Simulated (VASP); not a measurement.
# BiTeI: input slips in a band-gap run and what they do

Some runs for the gap of BiTeI get a fault in the input on purpose. Which of them show, and how? The starting structure is a computed structure from the Materials Project. Cell and atoms stay as given unless a step says otherwise.

Main program and level: VASP 6.6.1; Kohn-Sham DFT with plane waves and PAW; LDA.

## Step 1: Set-up

The structure is trigonal, space group P3m1 (No. 156). The conventional cell has a = 4.396 Å, b = 4.396 Å, c = 7.223 Å, α = 90.00°, β = 90.00°, γ = 120.00°. Nearest to Bi lie 3 Te at 3.05 Å and 3 I at 3.29 Å. I has 3 Bi at 3.29 Å nearest. Te has 3 Bi at 3.05 Å nearest. Farther neighbours and most contacts between anions are not listed.

Structure file:

```xyz
3
Lattice="4.3957 0.0000 0.0000 -2.1978 3.8068 0.0000 0.0000 0.0000 7.2227" Properties=species:S:1:pos:R:3 pbc="T T T"
Bi    0.0000    0.0000    6.6545
I     0.0000    2.5379    1.5246
Te    2.1978    1.2689    4.9611
```

## Step 2: Reference bands

INCAR

```
SYSTEM = BiTeI
PREC = Accurate
ENCUT = 350
EDIFF = 1E-06
NELM = 100
ISMEAR = 0
SIGMA = 0.03
LREAL = .FALSE.
ALGO = Normal
GGA = CA
NBANDS = 27
LORBIT = 11
LWAVE = .FALSE.
LCHARG = .FALSE.
KPAR = 4
```

POSCAR

```
BiTeI
1.0
    4.3956872641      0.0000000000      0.0000000000
   -2.1978436321      3.8067768378      0.0000000000
    0.0000000000      0.0000000000      7.2227183500
Bi I Te
1 1 1
Direct
    0.0000000000      0.0000000000      0.9213350900
    0.3333333333      0.6666666667      0.2110858600
    0.6666666667      0.3333333333      0.6868790400
```

KPOINTS

```
Automatic mesh
0
Gamma
6 6 4
0 0 0
```

KPOINTS_OPT

```
Line mode
10
Line-mode
Reciprocal
  0.00000000   0.00000000   0.00000000 GAMMA
  0.50000000   0.00000000   0.00000000 M

  0.50000000   0.00000000   0.00000000 M
  0.33333333   0.33333333   0.00000000 K

  0.33333333   0.33333333   0.00000000 K
  0.00000000   0.00000000   0.00000000 GAMMA

  0.00000000   0.00000000   0.00000000 GAMMA
  0.00000000   0.00000000   0.50000000 A

  0.00000000   0.00000000   0.50000000 A
  0.50000000   0.00000000   0.50000000 L

  0.50000000   0.00000000   0.50000000 L
  0.33333333   0.33333333   0.50000000 H

  0.33333333   0.33333333   0.50000000 H
  0.00000000   0.00000000   0.50000000 A

  0.50000000   0.00000000   0.50000000 L
  0.50000000   0.00000000   0.00000000 M

  0.33333333   0.33333333   0.00000000 K
  0.33333333   0.33333333   0.50000000 H
```

PAW data sets: Bi_d, I and Te (LDA family, release 64).

The run is started by

```bash
$ mpirun -np 4 vasp_std
```

The log of the run:

```text
[banner, memory and clock lines left out]
running    4 mpi-ranks, on    1 nodes
 distrk:  each k-point on    1 cores,    4 groups
 distr:  one band on    1 cores,    1 groups

 POSCAR found type information on POSCAR BiI Te
 POSCAR found :  3 types and       3 ions
 LDA part: xc-table for (Slater(with rela. corr.)+CA(PZ))
 , standard interpolation
 POSCAR, INCAR and KPOINTS ok, starting setup
 FFT: planning ... GRIDC
 FFT: planning ... GRID_SOFT
 FFT: planning ... GRID
 WAVECAR not read
 entering main loop
       N       E                     dE             d eps       ncg     rms          rms(c)
DAV:   1     0.186039961458E+03    0.18604E+03   -0.89063E+03  1304   0.734E+02
DAV:   2     0.613729278830E+01   -0.17990E+03   -0.17091E+03  1465   0.210E+02
DAV:   3    -0.109722558478E+02   -0.17110E+02   -0.16981E+02  1595   0.747E+01
DAV:   4    -0.115004761042E+02   -0.52822E+00   -0.52791E+00  1626   0.153E+01
DAV:   5    -0.115180656256E+02   -0.17590E-01   -0.17589E-01  1820   0.241E+00    0.467E+00
DAV:   6    -0.112949652102E+02    0.22310E+00   -0.63217E-01  1717   0.350E+00    0.329E+00
DAV:   7    -0.112845090863E+02    0.10456E-01   -0.11087E-01  1574   0.118E+00    0.138E+00
DAV:   8    -0.112830329298E+02    0.14762E-02   -0.10887E-02  1612   0.533E-01    0.334E-01
DAV:   9    -0.112828819148E+02    0.15101E-03   -0.92383E-04  1534   0.146E-01    0.146E-01
DAV:  10    -0.112828733321E+02    0.85827E-05   -0.13710E-04  1652   0.506E-02    0.347E-02
DAV:  11    -0.112828743104E+02   -0.97831E-06   -0.13910E-05  1943   0.177E-02    0.139E-02
DAV:  12    -0.112828746880E+02   -0.37759E-06   -0.13505E-06  1158   0.542E-03
   1 F= -.11282875E+02 E0= -.11282875E+02  d E =-.473764E-29
 Start KPOINTS_OPT (optional k-point list driver)
k-point batch [1-24\90]
       N       E                     dE             ncg
DAV:   1    -0.438921977572E+03   -0.12678E+05     1296
DAV:   2    -0.480665110772E+04   -0.43677E+04     1494
DAV:   3    -0.521795254590E+04   -0.41130E+03     1595
DAV:   4    -0.523049403205E+04   -0.12541E+02     1644
DAV:   5    -0.523099569143E+04   -0.50166E+00     1863
DAV:   6    -0.523100597860E+04   -0.10287E-01     1684
DAV:   7    -0.523100625526E+04   -0.27666E-03     1915
DAV:   8    -0.523100625697E+04   -0.17133E-05     1289
DAV:   9    -0.523100625712E+04   -0.14878E-06     1028
[...]
k-point batch [73-90\90]
       N       E                     dE             ncg
DAV:   1     0.180642003230E+04   -0.12546E+05      972
DAV:   2    -0.144073842582E+04   -0.32472E+04     1059
DAV:   3    -0.174496178849E+04   -0.30422E+03     1223
DAV:   4    -0.175411024675E+04   -0.91485E+01     1255
DAV:   5    -0.175440509546E+04   -0.29485E+00     1415
DAV:   6    -0.175440948811E+04   -0.43927E-02     1281
DAV:   7    -0.175440965336E+04   -0.16525E-03     1458
DAV:   8    -0.175440965433E+04   -0.96971E-06      958
```

Wall time 69 s (4 MPI ranks of AMD EPYC 7R43, shared host); peak memory 0.7 GiB.

The logs omit lines about the potential files and the build; timing stands in the text.

From OUTCAR (step 2):

```text
ion  position               nearest neighbor table
   1  0.000  0.000  0.921-   3 3.05   3 3.05   3 3.05   2 3.29   2 3.29   2 3.29
   2  0.333  0.667  0.211-   1 3.29   1 3.29   1 3.29
   3  0.667  0.333  0.687-   1 3.05   1 3.05   1 3.05

  LATTYP: Found a hexagonal cell.
 ALAT       =     4.3956872641
 C/A-ratio  =     1.6431374472

 Subroutine GETGRP returns: Found  6 space group operations
 (whereof  6 operations were pure point group operations)

The static configuration has the point symmetry C_3v.

 Found     24 irreducible k-points:

   k-points           NKPTS =     24   k-points in BZ     NKDIM =     24   number of bands    NBANDS=     27

   dimension x,y,z NGX =    28 NGY =   28 NGZ =   48
   dimension x,y,z NGXF=    56 NGYF=   56 NGZF=   96

   ENCUT  =  350.0 eV  25.72 Ry    5.07 a.u.   6.71  6.71 11.02*2*pi/ulx,y,z

   NELECT =      28.0000    total number of electrons

 k-points in reciprocal lattice and weights: Automatic mesh
   0.00000000  0.00000000  0.00000000       0.007
   0.16666667  0.00000000  0.00000000       0.042
   0.33333333  0.00000000  0.00000000       0.042
   0.50000000  0.00000000  0.00000000       0.021
   0.16666667  0.16666667  0.00000000       0.042
   0.33333333  0.16666667  0.00000000       0.083
   0.33333333  0.33333333  0.00000000       0.014
   0.00000000  0.00000000  0.25000000       0.014
   0.16666667  0.00000000  0.25000000       0.042
[...]
0.33333333  0.16666667  0.50000000       0.083
   0.33333333  0.33333333  0.50000000       0.014

 average (electrostatic) potential at core
       1-107.3646       2 -92.3386       3 -90.9952

 E-fermi :   3.5947

 k-point     1 :       0.0000    0.0000    0.0000
  band No.  band energies     occupation
    ...
     10       2.2255      2.00000
     11       2.2255      2.00000
     12       2.7128      2.00000
     13       2.7396      2.00000
     14       2.7396      2.00000
     15       4.9017      0.00000
     16       5.5102      0.00000
     17       5.5102      0.00000
     18       9.1585      0.00000
     19       9.6906      0.00000
    ...

 k-point     2 :       0.1667    0.0000    0.0000
  band No.  band energies     occupation
    ...
     10       1.5187      2.00000
     11       1.7377      2.00000
     12       2.6601      2.00000
     13       2.8264      2.00000
     14       3.2244      2.00000
     15       5.0556      0.00000
     16       5.7830      0.00000
     17       5.7836      0.00000
     18       9.0449      0.00000
     19       9.8639      0.00000
    ...

 k-point     3 :       0.3333    0.0000    0.0000
  band No.  band energies     occupation
    ...
     10       0.6628      2.00000
     11       1.1533      2.00000
     12       2.0977      2.00000
     13       2.7233      2.00000
     14       2.9423      2.00000
     15       5.1796      0.00000
     16       6.0890      0.00000
     17       6.7102      0.00000
     18       8.1816      0.00000
     19      10.5049      0.00000
    ...

  Total       -1.7114077     -1.7114077     -1.7969028      0.0000000      0.0000000      0.0000000
  in kB      -22.6871100    -22.6871100    -23.8204671      0.0000000      0.0000000      0.0000000
  external PRESSURE =     -23.0648957 kB  Pullay stress =       0.0000000 kB

  energy-cutoff  :      350.00
  volume of cell :      120.86
      direct lattice vectors                 reciprocal lattice vectors
     4.395687264  0.000000000  0.000000000     0.227495711  0.131344710  0.000000000
    -2.197843632  3.806776838  0.000000000     0.000000000  0.262689420  0.000000000
     0.000000000  0.000000000  7.222718350     0.000000000  0.000000000  0.138452028

 POSITION                                       TOTAL-FORCE (eV/Angst)
 -----------------------------------------------------------------------------------
      0.00000      0.00000      6.65454        -0.000000      0.000000      0.025950
     -0.00000      2.53785      1.52461         0.000000      0.000000     -0.178260
      2.19784      1.26893      4.96113        -0.000000     -0.000000      0.152310
 -----------------------------------------------------------------------------------
    total drift:                               -0.000000      0.000000     -0.000517

  FREE ENERGIE OF THE ION-ELECTRON SYSTEM (eV)
  ---------------------------------------------------
  free  energy   TOTEN  =       -11.2828746880 eV

  energy  without entropy=      -11.2828746880  energy(sigma->0) =      -11.28287469

 total charge
# of ion       s       p       d       tot
------------------------------------------
    1        1.615   1.096   9.942  12.653
    2        1.523   2.734   0.012   4.270
    3        1.404   1.928   0.020   3.353
--------------------------------------------------
tot          4.543   5.759   9.974  20.276

[... 3 further parts left out ...]
```

Spin-orbit coupling is off here; with elements this heavy it can split and shift levels by tenths of an eV, and by up to about 1 eV where a band edge is a 6p state. At this level the cell is under a tension of 2.3 GPa, so at these settings it is away from equilibrium.

The reference gap is 1.152 eV.

## Step 3: Bands with a hybrid's name typed into the meta-GGA tag

A slip made on purpose: a hybrid's name typed into the meta-GGA tag. Against step 2 the input has METAGGA = HSE06 and no GGA (also changed: NELM).

INCAR

```
SYSTEM = BiTeI
PREC = Accurate
ENCUT = 350
EDIFF = 1E-06
NELM = 60
ISMEAR = 0
SIGMA = 0.03
LREAL = .FALSE.
ALGO = Normal
NBANDS = 27
LORBIT = 11
LWAVE = .FALSE.
LCHARG = .FALSE.
KPAR = 4
METAGGA = HSE06
```

POSCAR is that of step 2.

KPOINTS is that of step 2.

KPOINTS_OPT is that of step 2.

The run is started by

```bash
$ mpirun -np 4 vasp_std
```

The log of the run:

```text
[banner, memory and clock lines left out]
running    4 mpi-ranks, on    1 nodes
[...]
|                                                                             |
|     EEEEEEE  RRRRRR   RRRRRR   OOOOOOO  RRRRRR      ###     ###     ###     |
|     E        R     R  R     R  O     O  R     R     ###     ###     ###     |
|     E        R     R  R     R  O     O  R     R     ###     ###     ###     |
|     EEEEE    RRRRRR   RRRRRR   O     O  RRRRRR       #       #       #      |
|     E        R   R    R   R    O     O  R   R                               |
|     E        R    R   R    R   O     O  R    R      ###     ###     ###     |
|     EEEEEEE  R     R  R     R  OOOOOOO  R     R     ###     ###     ###     |
|                                                                             |
|     Error: One of the selected functionals does not exist.                  |
|                                                                             |
|       ---->  I REFUSE TO CONTINUE WITH THIS SICK JOB ... BYE!!! <----       |
|                                                                             |

1
1
1
1
```

The job ended after 4 s (4 MPI ranks).

VASP stopped with this message: “Error: One of the selected functionals does not exist”.

## Step 4: Bands with a wide metal-type smearing

A slip made on purpose: a wide metal-type smearing. Against step 2 the input has ISMEAR = 1 and SIGMA = 1 (also changed: NELM).

INCAR

```
SYSTEM = BiTeI
PREC = Accurate
ENCUT = 350
EDIFF = 1E-06
NELM = 60
ISMEAR = 1
SIGMA = 1
LREAL = .FALSE.
ALGO = Normal
GGA = CA
NBANDS = 27
LORBIT = 11
LWAVE = .FALSE.
LCHARG = .FALSE.
KPAR = 4
```

POSCAR is that of step 3.

KPOINTS is that of step 3.

KPOINTS_OPT is that of step 3.

The run is started by

```bash
$ mpirun -np 4 vasp_std
```

The log of the run:

```text
[... set-up lines as in an earlier step ...]
 entering main loop
       N       E                     dE             d eps       ncg     rms          rms(c)
DAV:   1     0.186045927528E+03    0.18605E+03   -0.89063E+03  1304   0.734E+02
DAV:   2     0.621834258770E+01   -0.17983E+03   -0.17110E+03  1465   0.210E+02
DAV:   3    -0.108748890210E+02   -0.17093E+02   -0.16964E+02  1595   0.747E+01
DAV:   4    -0.114027309470E+02   -0.52784E+00   -0.52753E+00  1626   0.153E+01
[...]
DAV:  10    -0.111698601223E+02    0.14389E-04   -0.12903E-04  1710   0.504E-02    0.401E-02
DAV:  11    -0.111698606204E+02   -0.49805E-06   -0.15929E-05  1939   0.182E-02    0.128E-02
DAV:  12    -0.111698609328E+02   -0.31241E-06   -0.12321E-06  1149   0.537E-03
   1 F= -.11169861E+02 E0= -.11268702E+02  d E =0.296523E+00
 Start KPOINTS_OPT (optional k-point list driver)
k-point batch [1-24\90]
       N       E                     dE             ncg
DAV:   1    -0.448814295587E+03   -0.12688E+05     1296
DAV:   2    -0.481684020656E+04   -0.43680E+04     1499
DAV:   3    -0.522786531714E+04   -0.41103E+03     1595
DAV:   4    -0.524039050284E+04   -0.12525E+02     1644
DAV:   5    -0.524089133326E+04   -0.50083E+00     1866
DAV:   6    -0.524090154058E+04   -0.10207E-01     1681
DAV:   7    -0.524090181650E+04   -0.27592E-03     1918
DAV:   8    -0.524090181821E+04   -0.17059E-05     1286
DAV:   9    -0.524090181835E+04   -0.14467E-06     1026
[...]
k-point batch [73-90\90]
       N       E                     dE             ncg
DAV:   1     0.179894113502E+04   -0.12554E+05      972
DAV:   2    -0.144804470353E+04   -0.32470E+04     1059
DAV:   3    -0.175237502165E+04   -0.30433E+03     1231
DAV:   4    -0.176153006886E+04   -0.91550E+01     1255
DAV:   5    -0.176182492023E+04   -0.29485E+00     1423
DAV:   6    -0.176182931023E+04   -0.43900E-02     1289
DAV:   7    -0.176182947508E+04   -0.16485E-03     1450
DAV:   8    -0.176182947604E+04   -0.96636E-06      942
```

Wall time 63 s (4 MPI ranks); peak memory 0.73 GiB; 4.1 min of CPU time.

OUTCAR, selected parts (step 4):

```text
  Total       -2.0347962     -2.0347962     -1.9511966      0.0000000      0.0000000      0.0000000
  in kB      -26.9740778    -26.9740778    -25.8658484      0.0000000      0.0000000      0.0000000
  external PRESSURE =     -26.6046680 kB  Pullay stress =       0.0000000 kB

 POSITION                                       TOTAL-FORCE (eV/Angst)
 -----------------------------------------------------------------------------------
      0.00000      0.00000      6.65454        -0.000000     -0.000000      0.040540
     -0.00000      2.53785      1.52461        -0.000000      0.000000     -0.207669
      2.19784      1.26893      4.96113         0.000000     -0.000000      0.167129
 -----------------------------------------------------------------------------------
    total drift:                               -0.000000      0.000000     -0.000325

  FREE ENERGIE OF THE ION-ELECTRON SYSTEM (eV)
  ---------------------------------------------------
  free  energy   TOTEN  =       -11.1698609328 eV

  energy  without entropy=      -11.4663840109  energy(sigma->0) =      -11.26870196

[... 2 parts as in an earlier step ...]

[... 1 further part left out ...]
[key lines of the parts left out:]
E-fermi :   3.7048
```

With a wide metal-type smearing the gap is 1.154 eV, +0.003 eV from the reference.

(Part 1 of 2 ends here.)

[Lines on the potential files, build, host, timing and source positions are cut from VASP's logs without a mark.]

[Logs are printed without paths, hosts, clocks, repeated set-up lines and the standing remarks that a program may print on its own settings, such as how far it seeks lower states.]

[Hosts, paths, dates, database ids (printed as entryN), source tags and the programs' standing remarks are cut or masked in the printed files.]
